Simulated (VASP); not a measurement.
# LaBi (Fm-3m) in VASP: further runs, part 2 of 2

VASP 6.6.1. The steps go on from the part before.

## 3. Relaxation of cell and atoms, PBEsol, target pressure 15 GPa, at which the enthalpy is minimised

The input, INCAR:

```
SYSTEM = LaBi
PREC     = Accurate       ! precision mode
ENCUT    = 600            ! plane-wave cutoff, eV
EDIFF    = 1E-7           ! SCF threshold, eV
ISMEAR   = -1             ! smearing method
SIGMA    = 0.1            ! smearing width, eV
LREAL    = .FALSE.        ! projectors in reciprocal space
LASPH    = .TRUE.         ! aspherical terms in the spheres
NELM     = 60             ! most SCF steps
ALGO     = Normal         ! electronic algorithm
ISIF     = 3              ! what is computed and relaxed
LWAVE    = .FALSE.        ! write WAVECAR
LCHARG   = .FALSE.        ! write CHGCAR
GGA      = PS             ! functional
IBRION   = 2              ! ionic algorithm
NSW      = 100            ! ionic steps
EDIFFG   = -0.002         ! ionic threshold
PSTRESS  = 150.0
```

The input, KPOINTS:

```
Automatic mesh
0
G
  12 12 12
  0 0 0
```

The input, POSCAR:

```
LaBi
1.0
    0.0000000000      3.2782330382      3.2782330382
    3.2782330382      0.0000000000      3.2782330382
    3.2782330382      3.2782330382      0.0000000000
La Bi
1 1
Direct
    0.0000000000      0.0000000000      0.0000000000
    0.5000000000      0.5000000000      0.5000000000
```

Potentials or basis: VASP PAW PBE potentials, release 64 (La, Bi_d).

Launch:

```console
$ cat potpaw_PBE.64/La/POTCAR potpaw_PBE.64/Bi_d/POTCAR > POTCAR
$ mpirun -np 1 vasp_std > vasp.out
```

OUTCAR:

```text
SYSTEM = LaBi
   PREC = Accurate
   ENCUT = 600
   EDIFF = 1E-7
   ISMEAR = -1
   LREAL = .FALSE.
   LASPH = .TRUE.
   NELM = 60
   ISIF = 3
   GGA = PS
   IBRION = 2
   NSW = 100
   EDIFFG = -0.002
   PSTRESS = 150.0

 ion  position               nearest neighbor table
   1  0.000  0.000  0.000-   2 3.28   2 3.28   2 3.28   2 3.28   2 3.28   2 3.28
   2  0.500  0.500  0.500-   1 3.28   1 3.28   1 3.28   1 3.28   1 3.28   1 3.28

  LATTYP: Found a face centered cubic cell.
 ALAT       =     6.5564660764

  Lattice vectors:

 A1 = (   0.0000000000,   3.2782330382,   3.2782330382)
 A2 = (   3.2782330382,   0.0000000000,   3.2782330382)
 A3 = (   3.2782330382,   3.2782330382,   0.0000000000)

Analysis of symmetry for initial positions (statically):
=====================================================================
 Subroutine PRICEL returns:
 Original cell was already a primitive cell.

 Routine SETGRP: Setting up the symmetry group for a
 face centered cubic supercell.

 Subroutine GETGRP returns: Found 48 space group operations
 (whereof 48 operations were pure point group operations)
 out of a pool of 48 trial point group operations.

The static configuration has the point symmetry O_h .

Analysis of symmetry for dynamics (positions and initial velocities):
=====================================================================
 Subroutine PRICEL returns:
 Original cell was already a primitive cell.

 Routine SETGRP: Setting up the symmetry group for a
 face centered cubic supercell.

 Subroutine GETGRP returns: Found 48 space group operations
 (whereof 48 operations were pure point group operations)
 out of a pool of 48 trial point group operations.

The dynamic configuration has the point symmetry O_h .

 Subroutine INISYM returns: Found 48 space group operations
 (whereof 48 operations are pure point group operations),
 and found     1 'primitive' translations

----------------------------------------------------------------------------------------

                                     Primitive cell

  volume of cell :      70.4611

  direct lattice vectors                    reciprocal lattice vectors
[... 78 lines left out ...]
   PREC   = accura    normal or accurate (medium, high low for compatibility)
   ISTART =      0    job   : 0-new  1-cont  2-samecut
   ICHARG =      2    charge: 1-file 2-atom 10-const
   ISPIN  =      1    spin polarized calculation?
   LNONCOLLINEAR =      F non collinear calculations
   LSORBIT =      F    spin-orbit coupling
   LASPH  =      T    aspherical Exc in radial PAW
   ENCUT  =  600.0 eV  44.10 Ry    6.64 a.u.   9.26  9.26  9.26*2*pi/ulx,y,z
   NELM   =     60;   NELMIN=  2; NELMDL= -5     # of ELM steps
   EDIFF  = 0.1E-06   stopping-criterion for ELM
   LREAL  =      F    real-space projection
   EDIFFG = -.2E-02   stopping-criterion for IOM
   NSW    =    100    number of steps for IOM
   IBRION =      2    ionic relax: 0-MD 1-quasi-New 2-CG
   NFREE  =      1    steps in history (QN), initial steepest desc. (CG)
   ISIF   =      3    stress and relaxation
   ISYM   =      2    0-nonsym 1-usesym 2-fastsym
   POTIM  = 0.5000    time-step for ionic-motion
   TEBEG  =    0.0;   TEEND  =   0.0 temperature during run
   PSTRESS=  150.0 pullay stress
   NELECT =      26.0000    total number of electrons
   NUPDOWN=      -1.0000    fix difference up-down
   EMIN   =  10.00;   EMAX   =-10.00  energy-range for DOS
   EFERMI =   0.00;   METHOD = LEGACY
   ISMEAR =    -1;   SIGMA  =   0.10  broadening in eV -4-tet -1-fermi 0-gaus
   EFERMI_NEDOS =   21; number of points for ismear=-14 and -15
   IALGO  =     38    algorithm
   IMIX   =      4    mixing-type and parameters
     AMIX     =   0.40;   BMIX     =  1.00
     AMIX_MAG =   1.60;   BMIX_MAG =  1.00
  volume/ion in A,a.u.               =      35.23       237.75
  Fermi-wavevector in a.u.,A,eV,Ry     =   1.174220  2.218954 18.759611  1.378793
  Thomas-Fermi vector in A             =   2.310621
   LORBIT       =      0    0 simple, 1 ext, 2 COOP (PROOUT), +10 PAW based schemes
   GGA     = PS    functional components
   LHFCALC =     F    Hartree Fock is set to
   AEXX    =    0.0000 exact exchange contribution
   IVDW    =     0    specifies the selected vdW correction
   LEPSILON=     F    determine dielectric tensor
   LRPA    =     F    only Hartree local field effects (RPA)
 conjugate gradient relaxation of ions
 non-spin polarized calculation
  energy-cutoff  :      600.00
  volume of cell :       70.46
 maximum number of plane-waves:      2397
 NGX is ok and might be reduce to    40
   NGX = 19   NGY = 19   NGZ = 19

--------------------------------------- Ionic step        1  -------------------------------------------

 number of electron      25.9999998 magnetization

 Free energy of the ion-electron system (eV)
  ---------------------------------------------------
  ext. energy  EPLUGINS =         0.00000000
  ---------------------------------------------------
  free energy    TOTEN  =       -11.78451402 eV

  energy without entropy =      -11.77299570  energy(sigma->0) =      -11.77875486

 E-fermi :   6.8837     XC(G=0):  -9.7411

 val. band max:        6.8538705705   @ k =   0.0833   0.0000   0.0000
 cond. band min:       6.9289595359   @ k =   0.0833   0.0833   0.0000
 fundamental gap:      0.0750889654
 Fermi energy:         6.8836946480
[... 1120 lines left out ...]
--------------------------------------- Ionic step        5  -------------------------------------------

 number of electron      26.0000002 magnetization

 Free energy of the ion-electron system (eV)
  ---------------------------------------------------
  ext. energy  EPLUGINS =         0.00000000
  ---------------------------------------------------
  free energy    TOTEN  =       -11.30196177 eV

  energy without entropy =      -11.28832122  energy(sigma->0) =      -11.29514150

 E-fermi :   8.9112     XC(G=0): -10.6191

 val. band max:        8.8702873764   @ k =   0.2500   0.2500   0.0000
 cond. band min:       8.9364359100   @ k =   0.0833   0.0000   0.0000
 fundamental gap:      0.0661485336
 Fermi energy:         8.9112494087
[... 513 lines left out ...]
  energy  without entropy=      -11.2883212219  energy(sigma->0) =      -11.29514150

  enthalpy is  TOTEN    =        -5.8515363961 eV   P V=        5.4504253741

 reached required accuracy - stopping structural energy minimisation
```

CONTCAR:

```text
LaBi
   1.00000000000000
    -0.0000000000000000    3.0761433866890497    3.0761433866890497
     3.0761433866890497   -0.0000000000000000    3.0761433866890497
     3.0761433866890497    3.0761433866890497    0.0000000000000000
  La              Bi
     1     1
Direct
     0.0000000000000000    0.0000000000000000    0.0000000000000000
     0.5000000000000000    0.5000000000000000    0.5000000000000000

  0.00000000E+00  0.00000000E+00  0.00000000E+00
  0.00000000E+00  0.00000000E+00  0.00000000E+00
```

It took 20 min on 1 thread of Intel Xeon 8259CL, shared host; peak memory 0.37 GiB.

Results:

```
Free energy                                                : -11.3020 eV
Relaxed volume                                             : 29.11 Å³/atom
Relaxed cell                                               : a = 4.350 Å, b = 4.350 Å, c = 4.350 Å, α = 60.00°, β = 60.00°, γ = 60.00°
Space group after relaxing (to 0.1 Å)                      : Fm-3m (No. 225)
Energy change on relaxing (the run minimises the enthalpy) : +241.3 meV/atom
Ionic steps                                                : 5
Pressure after relaxing                                    : 15.0 GPa
Band gap on the k mesh                                     : zero (bands 13 and 14 overlap by 0.63 eV)
```

The path:
```tsv
step	energy change (eV)	largest force (eV/Å)	pressure (GPa)	volume (Å³)
1	0.0000	0.0000	-0.07	70.46
2	4.6832	0.0000	82.54	41.78
3	0.3841	0.0000	12.96	59.35
4	0.4529	0.0000	14.40	58.54
5	0.4826	0.0000	15.01	58.22
```

Final structure:
```
La Bi
1.0
     0.00000    3.07614    3.07614
     3.07614    0.00000    3.07614
     3.07614    3.07614    0.00000
La Bi
1 1
Direct
  0.00000 0.00000 0.00000
  0.50000 0.50000 0.50000
```

Levels at points of the mesh, in eV from the Fermi level:
```tsv
k point	band 10	band 11	band 12	band 13	band 14	band 15	band 16	band 17
(0.00, 0.00, 0.00)	-11.07	0.38	0.38	0.38	1.16	1.16	1.16	2.21
(0.50, 0.00, 0.00)	-9.23	-3.91	-2.09	-2.09	2.10	2.53	2.53	2.85
(0.50, 0.50, 0.00)	-10.61	-1.45	-0.71	-0.08	-0.08	2.58	2.64	2.71
```

Caveat: the cell is relaxed towards a set pressure, so the run minimises the enthalpy, not the energy; the volume moved by over 15 % at a fixed basis, so the end points are rough; the PAW data sets were made with another functional, which shifts forces and pressure a little; spin-orbit coupling is left out, which moves the levels of the heavy elements.

## 4. Relaxation of cell and atoms, PBEsol

This run uses another cell than the first one, of 35.37 Å³/atom.

The input, INCAR:

```
ALGO = Normal
EDIFF = 1E-6
EDIFFG = -0.002
ENCUT = 600
GGA = PS
IBRION = 2
ISIF = 3
ISMEAR = -1
LASPH = True
LCHARG = False
LREAL = False
LWAVE = False
NELM = 60
NSW = 100
PREC = Accurate
SIGMA = 0.1
```

The input, KPOINTS:

```
k-points
0
Gamma
  12 12 12
```

The input, POSCAR:

```
LaBi
1.0
    0.0000000000      3.2825000000      3.2825000000
    3.2825000000      0.0000000000      3.2825000000
    3.2825000000      3.2825000000      0.0000000000
La Bi
1 1
Direct
    0.0000000000      0.0000000000      0.0000000000
    0.5000000000      0.5000000000      0.5000000000
```

Launch:

```console
$ cat potpaw_PBE.64/La/POTCAR potpaw_PBE.64/Bi_d/POTCAR > POTCAR
$ mpirun -np 1 vasp_std > vasp.out
```

Wall time 7.8 min (1 thread of Intel Xeon 8259CL, shared host); peak memory 0.36 GiB.

It converged, with:

```
Free energy                           : -11.7846 eV
Relaxed volume                        : 35.19 Å³/atom
Relaxed cell                          : a = 4.635 Å, b = 4.635 Å, c = 4.635 Å, α = 60.00°, β = 60.00°, γ = 60.00°
Space group after relaxing (to 0.1 Å) : Fm-3m (No. 225)
Energy gained by relaxing             : 0.2 meV/atom
Ionic steps                           : 4
Pressure after relaxing               : 0.0 GPa
Band gap on the k mesh                : zero (bands 13 and 14 overlap by 0.55 eV)
```

The path:
```csv
step,energy change (eV),largest force (eV/Å),pressure (GPa),volume (Å³)
1,0.0000,0.0000,-0.27,70.74
2,-0.0002,0.0000,0.20,70.12
3,-0.0003,0.0000,0.02,70.37
4,-0.0003,0.0000,0.00,70.39
```

Final structure:
```xyz
2
Lattice="0.0000 3.2771 3.2771 3.2771 0.0000 3.2771 3.2771 3.2771 0.0000" Properties=species:S:1:pos:R:3 pbc="T T T"
La    0.0000    0.0000    0.0000
Bi    3.2771    3.2771    3.2771
```

Levels at points of the mesh, in eV from the Fermi level:
```csv
k point,band 9,band 10,band 11,band 12,band 13,band 14,band 15,band 16,band 17
"(0.00, 0.00, 0.00)",-16.34,-10.56,0.23,0.23,0.23,1.16,1.16,1.16,1.82
"(0.50, 0.00, 0.00)",-16.30,-9.48,-3.38,-1.71,-1.71,1.72,1.96,1.96,2.15
"(0.50, 0.50, 0.00)",-16.43,-10.13,-1.66,-0.33,-0.31,-0.31,2.00,2.03,2.08
```

Caveat: the PAW data sets were made with another functional, which shifts forces and pressure a little; spin-orbit coupling is left out, which moves the levels of the heavy elements.

## 5. Overview

```csv
cell,gap on the mesh (eV),pressure (GPa)
"relaxed to 1 GPa from a = 4.636 Å, angles 60.0°, 2 atoms",none,1.0
"relaxed to 15 GPa from a = 4.636 Å, angles 60.0°, 2 atoms",none,15.0
"relaxed from a = 4.642 Å, angles 60.0°, 2 atoms",none,0.0
```

Alike in all rows: task relaxation of cell and atoms; level PBEsol; potentials or basis VASP PAW PBE potentials, release 64 (La, Bi_d); no spin polarisation; k mesh 12 × 12 × 12; cutoff (eV) 600; smearing fermi-dirac 0.1 eV.

Caveats: the PAW data sets were made with another functional, which shifts forces and pressure a little; spin-orbit coupling is left out, which moves the levels of the heavy elements; the cell is relaxed towards a set pressure, so the run minimises the enthalpy, not the energy (at least some runs); the volume moved by over 15 % at a fixed basis, so the end points are rough (at least some runs).

Absolute energies hang on the potentials; compare differences alone.
